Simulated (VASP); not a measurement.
Nb3Te, 8 atoms in the cell. It takes space group Pm-3n (No. 223, cubic). The conventional cell has a = 5.291 Å, b = 5.291 Å, c = 5.291 Å, α = 90.00°, β = 90.00°, γ = 90.00°. Te (site symmetry m-3) is surrounded by 12 Nb at 2.96 Å. Nb (site symmetry -4m2) is surrounded by 2 Nb at 2.65 Å and 4 Te at 2.96 Å. The cell comes from a database or a generator and needn't be the stable form of this composition.

- Program: VASP 6.6.1
- Task: single point
- Functional: PBE
- Potentials or basis: VASP PAW PBE potentials, release 64 (Te, Nb_sv)
- Cutoff: 520 eV
- k mesh: 5 × 5 × 5
- Occupations: fermi-dirac, width 0.05 eV
- Spin: no spin polarisation
- Further INCAR settings: ALGO = Normal; EDIFF = 1e-07; NBANDS = 55

Potentials or basis: VASP PAW PBE potentials, release 64 (Te, Nb_sv).

Command:

```sh
$ cat potpaw_PBE.64/Te/POTCAR potpaw_PBE.64/Nb_sv/POTCAR > POTCAR
$ mpirun -np 1 vasp_std > vasp.out
```

Hardware: 1 thread of Intel(R) Xeon(R) Platinum 8259CL CPU @ 2.50GHz (Skylake/Cascade Lake) (shared host).

Q: How long does it take, and how much memory?

A: It took 110 s on 1 thread of Intel(R) Xeon(R) Platinum 8259CL CPU @ 2.50GHz (Skylake/Cascade Lake) (shared host), peak memory 0.26 GiB. Counts: scf iterations 17, k points 10.
